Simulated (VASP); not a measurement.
A run of VASP 6.6.1:

File INCAR:

```
SYSTEM = CaHI
PREC = Accurate
ENCUT = 520
EDIFF = 1E-7
ISMEAR = -1
SIGMA = 0.05
LREAL = .FALSE.
LASPH = .TRUE.
NELM = 100
ALGO = Normal
ISIF = 2
LWAVE = .FALSE.
LCHARG = .FALSE.
GGA = PE
NBANDS = 27
```

Contents of KPOINTS:

```
regular mesh
0
G
  7 7 3
  0 0 0
```

The input POSCAR:

```
CaHI
1.0
    4.0710000000      0.0000000000      0.0000000000
    0.0000000000      4.0710000000      0.0000000000
    0.0000000000      0.0000000000      8.9410000000
I Ca H
2 2 2
Direct
    0.4992160000     -0.0102100000      0.3310490000
    0.0018360000      0.5071660000      0.6756940000
    0.5087330000     -0.0050200000      0.8398100000
   -0.0052980000      0.5055850000      0.1623630000
    0.4962000000      0.5048200000     -0.0025950000
    0.0049660000     -0.0127480000      0.0000180000
```

Potentials or basis: VASP PAW PBE potentials, release 64 (I, Ca_sv, H).

Command:

```bash
$ cat potpaw_PBE.64/I/POTCAR potpaw_PBE.64/Ca_sv/POTCAR potpaw_PBE.64/H/POTCAR > POTCAR
$ mpirun -np 1 vasp_std > vasp.out
```

Hardware: 1 thread of Intel(R) Xeon(R) Platinum 8259CL CPU @ 2.50GHz (Skylake/Cascade Lake), with other jobs on the host.

Question: How long does it take, and how much memory?

Answer: Wall time 5 min on 1 thread of Intel(R) Xeon(R) Platinum 8259CL CPU @ 2.50GHz (Skylake/Cascade Lake), on a shared host, peak memory 0.43 GiB. Counts: scf iterations 17, k points 74.
